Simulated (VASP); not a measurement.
**Lattice of ScPd3 across functionals and dispersion corrections**

Aim: relax ScPd3 at several levels and hold each cell against experiment. The levels: PBEsol, LDA, PBE, r2SCAN and PBEsol + D3(BJ). The start is a cell from a database of measured crystal structures.

Program: VASP 6.6.1. Level of theory: PBEsol; plane waves and PAW (Sc_sv, Pd), in the first sound run; inputs show where later runs differ. Results are calculated unless marked as measured.

## 1. Set-up

Before any relaxation, the start is as follows. The structure is cubic, space group Pm-3m (No. 221). Conventional cell: a = 3.982 Å, b = 3.982 Å, c = 3.982 Å, α = 90.00°, β = 90.00°, γ = 90.00°. Nearest to Sc lie 12 Pd at 2.82 Å. Nearest to Pd lie 4 Sc at 2.82 Å and 8 Pd at 2.82 Å. Farther neighbours are not listed.

As a file:

```xyz
4
Lattice="3.9820 0.0000 0.0000 0.0000 3.9820 0.0000 0.0000 0.0000 3.9820" Properties=species:S:1:pos:R:3 pbc="T T T"
Sc    0.0000    0.0000    0.0000
Pd    0.0000    1.9910    1.9910
Pd    1.9910    0.0000    1.9910
Pd    1.9910    1.9910    0.0000
```

## 2. Relaxation with PBEsol

Properties are meant for the cell that this level of theory prefers, so cell and atoms are relaxed first (ISIF = 3) until forces and stress are small; EDIFFG sets the threshold. PBEsol restores the gradient expansion of exchange and is tuned for the cells of solids.

The input, INCAR:

```
SYSTEM = ScPd3
PREC = Accurate
ENCUT = 520
EDIFF = 1E-06
NELM = 100
ISMEAR = -1
SIGMA = 0.05
LREAL = .FALSE.
ALGO = Normal
GGA = PS
NBANDS = 26
LASPH = .TRUE.
LORBIT = 11
LWAVE = .FALSE.
LCHARG = .FALSE.
KPAR = 2
IBRION = 2
NSW = 60
ISIF = 3
EDIFFG = -0.01
```

The input, POSCAR:

```
ScPd3
1.0
    3.9820000000      0.0000000000      0.0000000000
    0.0000000000      3.9820000000      0.0000000000
    0.0000000000      0.0000000000      3.9820000000
Sc Pd
1 3
Direct
    0.0000000000      0.0000000000      0.0000000000
    0.0000000000      0.5000000000      0.5000000000
    0.5000000000      0.0000000000      0.5000000000
    0.5000000000      0.5000000000      0.0000000000
```

The input, KPOINTS:

```
Automatic mesh
0
Gamma
5 5 5
0 0 0
```

Potentials, in the order of the species: Sc_sv and Pd (PBE family, release 64).

Command:

```bash
$ mpirun -np 2 vasp_std
```

What it wrote:

```text
[banner, memory and clock lines left out]
running    2 mpi-ranks, on    1 nodes
 distrk:  each k-point on    1 cores,    2 groups
 distr:  one band on    1 cores,    1 groups

 POSCAR found type information on POSCAR ScPd
 POSCAR found :  2 types and       4 ions
|                                                                             |
|               ----> ADVICE to this user running VASP <----                  |
|                                                                             |
|     You enforced a specific xc type in the INCAR file but a different       |
|     [... a line on the potential file left out ...]
|     I HOPE YOU KNOW WHAT YOU ARE DOING!                                     |
|                                                                             |

 LDA part: xc-table for (Slater+PW92), standard interpolation
 POSCAR, INCAR and KPOINTS ok, starting setup
 FFT: planning ... GRIDC
 FFT: planning ... GRID_SOFT
 FFT: planning ... GRID
 WAVECAR not read
 entering main loop
       N       E                     dE             d eps       ncg     rms          rms(c)
DAV:   1     0.386567641422E+03    0.38657E+03   -0.19226E+04   520   0.164E+03
DAV:   2     0.888223133743E+01   -0.37769E+03   -0.37036E+03   520   0.456E+02
DAV:   3    -0.285725326535E+02   -0.37455E+02   -0.35263E+02   774   0.116E+02
DAV:   4    -0.300897475548E+02   -0.15172E+01   -0.14797E+01   806   0.319E+01
DAV:   5    -0.300972098550E+02   -0.74623E-02   -0.74547E-02   686   0.192E+00    0.135E+01
DAV:   6    -0.282119986241E+02    0.18852E+01   -0.44966E+00   800   0.204E+01    0.488E+00
DAV:   7    -0.280133548631E+02    0.19864E+00   -0.11763E+00   842   0.110E+01    0.225E+00
DAV:   8    -0.279607808133E+02    0.52574E-01   -0.19226E-01   842   0.401E+00    0.128E+00
DAV:   9    -0.279500976143E+02    0.10683E-01   -0.17342E-02   652   0.126E+00    0.176E-01
DAV:  10    -0.279496805932E+02    0.41702E-03   -0.15271E-03   728   0.456E-01    0.428E-02
DAV:  11    -0.279496933716E+02   -0.12778E-04   -0.52788E-05   612   0.543E-02    0.789E-03
DAV:  12    -0.279496927195E+02    0.65207E-06   -0.41368E-06   630   0.168E-02
   1 F= -.27949693E+02 E0= -.27936627E+02  d E =-.279497E+02
 curvature:   0.00 expect dE= 0.000E+00 dE for cont linesearch  0.000E+00
 trial: gam= 0.00000 g(F)=  0.000E+00 g(S)=  0.148E+00 ort = 0.000E+00 (trialstep = 0.100E+01)
 search vector abs. value=  0.148E+00
 bond charge predicted
       N       E                     dE             d eps       ncg     rms          rms(c)
DAV:   1    -0.308004591015E+02   -0.28508E+01   -0.57524E+01   528   0.686E+01    0.139E+01
DAV:   2    -0.288265204110E+02    0.19739E+01   -0.23941E+01   762   0.330E+01    0.620E+00
DAV:   3    -0.279905459663E+02    0.83597E+00   -0.31742E+00   798   0.169E+01    0.172E+00
DAV:   4    -0.279265910266E+02    0.63955E-01   -0.21768E-01   724   0.424E+00    0.867E-01
DAV:   5    -0.279262141520E+02    0.37687E-03   -0.10649E-02   616   0.699E-01    0.443E-01
DAV:   6    -0.279265614692E+02   -0.34732E-03   -0.59410E-03   832   0.678E-01    0.718E-02
DAV:   7    -0.279265219681E+02    0.39501E-04   -0.61064E-04   788   0.290E-01    0.307E-02
DAV:   8    -0.279265083980E+02    0.13570E-04   -0.41405E-05   810   0.763E-02    0.780E-03
DAV:   9    -0.279265074715E+02    0.92644E-06   -0.36735E-06   502   0.142E-02
   2 F= -.27926507E+02 E0= -.27915073E+02  d E =0.231852E-01
 trial-energy change:    0.023185  1 .order    0.029416   -0.147656    0.206488
 step:   0.4430(harm=  0.4169)  dis= 0.00000  next Energy=   -27.982939 (dE=-0.332E-01)
 bond charge predicted
       N       E                     dE             d eps       ncg     rms          rms(c)
DAV:   1    -0.289558457886E+02   -0.10293E+01   -0.17677E+01   544   0.396E+01    0.722E+00
DAV:   2    -0.284116162773E+02    0.54423E+00   -0.77107E+00   752   0.190E+01    0.491E+00
DAV:   3    -0.279971264902E+02    0.41449E+00   -0.22732E+00   804   0.162E+01    0.134E+00
DAV:   4    -0.279830073872E+02    0.14119E-01   -0.10224E-01   590   0.217E+00    0.790E-01
DAV:   5    -0.279834677023E+02   -0.46032E-03   -0.10963E-02   652   0.888E-01    0.196E-01
DAV:   6    -0.279834295423E+02    0.38160E-04   -0.14904E-03   800   0.337E-01    0.422E-02
DAV:   7    -0.279834230803E+02    0.64620E-05   -0.10791E-04   842   0.115E-01    0.181E-02
DAV:   8    -0.279834219279E+02    0.11525E-05   -0.12560E-05   734   0.426E-02    0.300E-03
DAV:   9    -0.279834216864E+02    0.24146E-06   -0.76629E-07   268   0.821E-03
   3 F= -.27983422E+02 E0= -.27970969E+02  d E =-.337290E-01
 curvature:  -0.21 expect dE=-0.249E-05 dE for cont linesearch -0.249E-05
 trial: gam=-0.00892 g(F)=  0.687E-64 g(S)=  0.120E-04 ort = 0.133E-02 (trialstep = 0.889E+00)
 search vector abs. value=  0.107E-08
 reached required accuracy - stopping structural energy minimisation
```

Wall time 29 s (2 MPI ranks of AMD EPYC 7R43, shared host); peak memory 0.27 GiB; 56 s of CPU time.

The logs omit lines about the potential files and the build; timing stands in the text.

OUTCAR, selected parts (step 2):

```text
ion  position               nearest neighbor table
   1  0.000  0.000  0.000-   2 2.82   3 2.82   4 2.82   2 2.82   3 2.82   2 2.82   4 2.82   2 2.82
                             3 2.82   4 2.82   3 2.82   4 2.82
   2  0.000  0.500  0.500-   1 2.82   3 2.82   4 2.82   1 2.82   4 2.82   1 2.82   3 2.82   1 2.82
                             3 2.82   4 2.82   4 2.82   3 2.82
   3  0.500  0.000  0.500-   1 2.82   2 2.82   4 2.82   1 2.82   4 2.82   2 2.82   4 2.82   4 2.82
                             1 2.82   2 2.82   1 2.82   2 2.82
   4  0.500  0.500  0.000-   1 2.82   2 2.82   3 2.82   2 2.82   3 2.82   1 2.82   3 2.82   3 2.82
                             1 2.82   2 2.82   2 2.82   1 2.82

  LATTYP: Found a simple cubic cell.
 ALAT       =     3.9820000000

 Subroutine GETGRP returns: Found 48 space group operations
 (whereof 48 operations were pure point group operations)

The static configuration has the point symmetry O_h .

 Found     10 irreducible k-points:

   k-points           NKPTS =     10   k-points in BZ     NKDIM =     10   number of bands    NBANDS=     26

   dimension x,y,z NGX =    30 NGY =   30 NGZ =   30
   dimension x,y,z NGXF=    60 NGYF=   60 NGZF=   60

   ENCUT  =  520.0 eV  38.22 Ry    6.18 a.u.   7.40  7.40  7.40*2*pi/ulx,y,z

   NELECT =      41.0000    total number of electrons

 k-points in reciprocal lattice and weights: Automatic mesh
   0.00000000  0.00000000  0.00000000       0.008
   0.20000000  0.00000000  0.00000000       0.048
   0.40000000  0.00000000  0.00000000       0.048
   0.20000000  0.20000000  0.00000000       0.096
   0.40000000  0.20000000  0.00000000       0.192
   0.40000000  0.40000000  0.00000000       0.096
   0.20000000  0.20000000  0.20000000       0.064
   0.40000000  0.20000000  0.20000000       0.192
   0.40000000  0.40000000  0.20000000       0.192
   0.40000000  0.40000000  0.40000000       0.064

 average (electrostatic) potential at core
       1 -41.6667       2 -71.4943       3 -71.4943       4 -71.4943

 E-fermi :   8.5520

 k-point     1 :       0.0000    0.0000    0.0000
  band No.  band energies     occupation
    ...
     13       6.3107      2.00000
     14       6.3107      2.00000
     15       7.7003      2.00000
     16       7.7003      2.00000
     17       8.3396      1.97181
     18       8.7835      0.01932
     19       8.7835      0.01932
     20       8.7835      0.01932
     21      11.8074      0.00000
     22      11.8074      0.00000
    ...

 k-point     2 :       0.2000    0.0000    0.0000
  band No.  band energies     occupation
    ...
     15       7.4156      2.00000
     16       7.7245      2.00000
     17       7.9336      1.99999
     18       7.9336      1.99999
     19       8.0562      1.99990
     20       8.7843      0.01903
     21       9.9449      0.00000
     22      11.3738      0.00000
     23      11.3738      0.00000
     24      11.5814      0.00000
    ...

 k-point     3 :       0.4000    0.0000    0.0000
  band No.  band energies     occupation
    ...
     16       6.9858      2.00000
     17       6.9858      2.00000
     18       7.2745      2.00000
     19       7.5505      2.00000
     20       7.8522      2.00000
     21       8.7854      0.01859
     22      10.6502      0.00000
     23      10.6502      0.00000
     24      11.2160      0.00000
     25      11.7512      0.00000
    ...

  Total       -0.0181768     -0.0181768     -0.0181768      0.0000000      0.0000000     -0.0000000
  in kB       -0.4764988     -0.4764988     -0.4764988      0.0000000      0.0000000     -0.0000000
  external PRESSURE =      -0.4764988 kB  Pullay stress =       0.0000000 kB

  energy-cutoff  :      520.00
  volume of cell :       61.12
      direct lattice vectors                 reciprocal lattice vectors
     3.939022465  0.000000000  0.000000000     0.253870093  0.000000000 -0.000000000
    -0.000000000  3.939022465  0.000000000    -0.000000000  0.253870093  0.000000000
     0.000000000 -0.000000000  3.939022465    -0.000000000 -0.000000000  0.253870093

 POSITION                                       TOTAL-FORCE (eV/Angst)
 -----------------------------------------------------------------------------------
      0.00000      0.00000      0.00000         0.000000      0.000000      0.000000
     -0.00000      1.96951      1.96951        -0.000000     -0.000000      0.000000
      1.96951     -0.00000      1.96951         0.000000     -0.000000      0.000000
      1.96951      1.96951      0.00000         0.000000      0.000000      0.000000
 -----------------------------------------------------------------------------------
    total drift:                                0.000000      0.000000     -0.000000

  FREE ENERGIE OF THE ION-ELECTRON SYSTEM (eV)
  ---------------------------------------------------
  free  energy   TOTEN  =       -27.9834216864 eV

  energy  without entropy=      -27.9585167112  energy(sigma->0) =      -27.97096920

 reached required accuracy - stopping structural energy minimisation

 total charge
# of ion       s       p       d       tot
------------------------------------------
    1        2.278   6.178   1.066   9.521
    2        0.535   0.491   8.521   9.547
    3        0.535   0.491   8.521   9.547
    4        0.535   0.491   8.521   9.547
--------------------------------------------------
tot          3.882   7.650  26.630  38.162

[... 3 further parts left out ...]
```

This run has no spin polarisation. Its electron count is odd, so without a moment it is a metal by construction. The k-mesh is coarse for a metal. The PAW data sets were made with PBE, which is usual practice but a small mismatch for other functionals. The run keeps the 48 symmetry operations of its start, so it cannot find a distortion of lower symmetry.

Relaxation path:

```csv
step,energy less that of the first step (eV),largest force (eV/Å),pressure (GPa),volume (Å³)
1,0.0000,0.0000,-5.13,63.14
2,0.0232,0.0000,7.72,58.64
3,-0.0337,0.0000,-0.05,61.12
```

```csv
"conventional cell, symmetrised",before,after,change
a (Å),3.982,3.939,-1.1 %
b (Å),3.982,3.939,-1.1 %
c (Å),3.982,3.939,-1.1 %
volume (Å³/atom),15.78,15.28,-3.2 %
```

The relaxed structure:

```cif
data_structure
_symmetry_space_group_name_H-M 'P 1'
_symmetry_Int_Tables_number 1
_cell_length_a 3.9390
_cell_length_b 3.9390
_cell_length_c 3.9390
_cell_angle_alpha 90.000
_cell_angle_beta 90.000
_cell_angle_gamma 90.000
_cell_volume 61.12
loop_
_atom_site_label
_atom_site_type_symbol
_atom_site_fract_x
_atom_site_fract_y
_atom_site_fract_z
_atom_site_occupancy
Sc1 Sc 0.00000 0.00000 0.00000 1
Pd2 Pd 0.00000 0.50000 0.50000 1
Pd3 Pd 0.50000 0.00000 0.50000 1
Pd4 Pd 0.50000 0.50000 0.00000 1
```

Numbers from this step:

```yaml
electrons: 41
bands: 26
irreducible_k_points: 10
symmetry_operations: 48
free_energy_toten: -27.98 eV
energy_at_zero_smearing: -27.97 eV
fermi_energy: 8.552 eV
pressure: -0.04765 GPa
metallic: yes
scf_cycles_over_all_ionic_steps: 30
```

It ends with forces that vanish by symmetry and a pressure of -0.05 GPa. The volume lies -3.2 % from that of the database's start, which holds the thermal and zero-point expansion of its experiment. The conventional cell has a = 3.939 Å.

(Part 1 of 3 ends here.)

[Lines on the potential files, build, host, timing and source positions are cut from VASP's logs without a mark.]

[Logs are printed without paths, hosts, clocks, repeated set-up lines and the standing remarks that a program may print on its own settings, such as how far it seeks lower states.]

[Hosts, paths, dates, database ids (printed as entryN), source tags and the programs' standing remarks are cut or masked in the printed files.]

[A measured line is paired with the nearest computed mode of its activity, which favours agreement.]

[In band tables of VASP the shares of atoms and orbitals are scaled to a sum of 1 inside the atoms' spheres.]
